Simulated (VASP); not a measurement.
## TlF in VASP 6.6.1, single-point calculation

INCAR

```
PREC = Accurate
ISYM = -1
LASPH = .TRUE.
NELM = 120
METAGGA = R2SCAN
NBANDS = 17
ISMEAR = 0
EDIFF = 1E-7
LCHARG = .FALSE.
LREAL = .FALSE.
IBRION = -1
SIGMA = 0.01
ENCUT = 300
LWAVE = .FALSE.
ISIF = 2
ALGO = Normal
NSW = 0
```

KPOINTS

```
KPOINTS created by Atomic Simulation Environment
0
Gamma
4 4 4
0 0 0
```

POSCAR

```
Tl F
 1.0000000000000000
     0.0000000000000000    2.7563566042409402    2.7563566042409402
     2.7563566042409402    0.0000000000000000    2.7563566042409402
     2.7563566042409402    2.7563566042409402    0.0000000000000000
 Tl  F
   1   1
Cartesian
 -0.0000000000000000  0.0000000000000000 -0.0000000000000000
  2.7563566042409402  2.7563566042409402  2.7563566042409402
```

The recommended PBE PAW datasets give the neutral cell 20 valence electrons.

Command

```
mpirun -np 1 vasp_std
```

Task: Predict the outcome of this run.

Result: It converged. Results: gap between bands v and c on the k mesh 2.30 eV; least direct gap on the k mesh 2.30 eV; pressure -30.1 GPa. Band v is the last that the valence electrons fill when counted band by band, and c is the next.

OSZICAR

```
N       E                     dE             d eps       ncg     rms          rms(c)
DAV:   1     0.630611029539E+01    0.63061E+01   -0.85226E+03  2496   0.709E+02
DAV:   2    -0.658193713334E+02   -0.72125E+02   -0.70916E+02  2610   0.199E+02
DAV:   3    -0.671820956243E+02   -0.13627E+01   -0.13604E+01  2614   0.266E+01
DAV:   4    -0.671870797020E+02   -0.49841E-02   -0.49838E-02  2681   0.175E+00
DAV:   5    -0.671871250463E+02   -0.45344E-04   -0.45344E-04  2590   0.160E-01    0.459E+00
DAV:   6    -0.600946834563E+02    0.70924E+01   -0.21318E+00  2257   0.167E+01    0.374E+00
DAV:   7    -0.600875397538E+02    0.71437E-02   -0.52997E-01  2282   0.494E+00    0.218E+00
DAV:   8    -0.600747800095E+02    0.12760E-01   -0.10767E-01  2318   0.248E+00    0.772E-01
DAV:   9    -0.600632628453E+02    0.11517E-01   -0.33685E-02  2268   0.140E+00    0.299E-01
DAV:  10    -0.600637204775E+02   -0.45763E-03   -0.50930E-03  2323   0.500E-01    0.162E-01
DAV:  11    -0.600636736518E+02    0.46826E-04   -0.37226E-03  2247   0.426E-01    0.905E-02
DAV:  12    -0.600635665774E+02    0.10707E-03   -0.26843E-04  2299   0.109E-01    0.370E-02
DAV:  13    -0.600635455986E+02    0.20979E-04   -0.87949E-05  2262   0.674E-02    0.381E-03
DAV:  14    -0.600635455875E+02    0.11036E-07   -0.29328E-06  2362   0.119E-02    0.270E-03
DAV:  15    -0.600635455060E+02    0.81546E-07   -0.91820E-08  1537   0.200E-03
   1 F= -.60063546E+02 E0= -.60063546E+02  d E =-.697841-115
```

These settings aren't sound, so the numbers aren't properties of the crystal.

On sound settings r²SCAN gives a gap of 2.27 eV on its mesh and a pressure of 1.0 GPa for the intended cell.

Cost: the VASP run behind this (2 atoms in its input) needed 45 s of wall time on one MPI rank of Intel Xeon Platinum 8488C. The host was shared, so the time is rough.
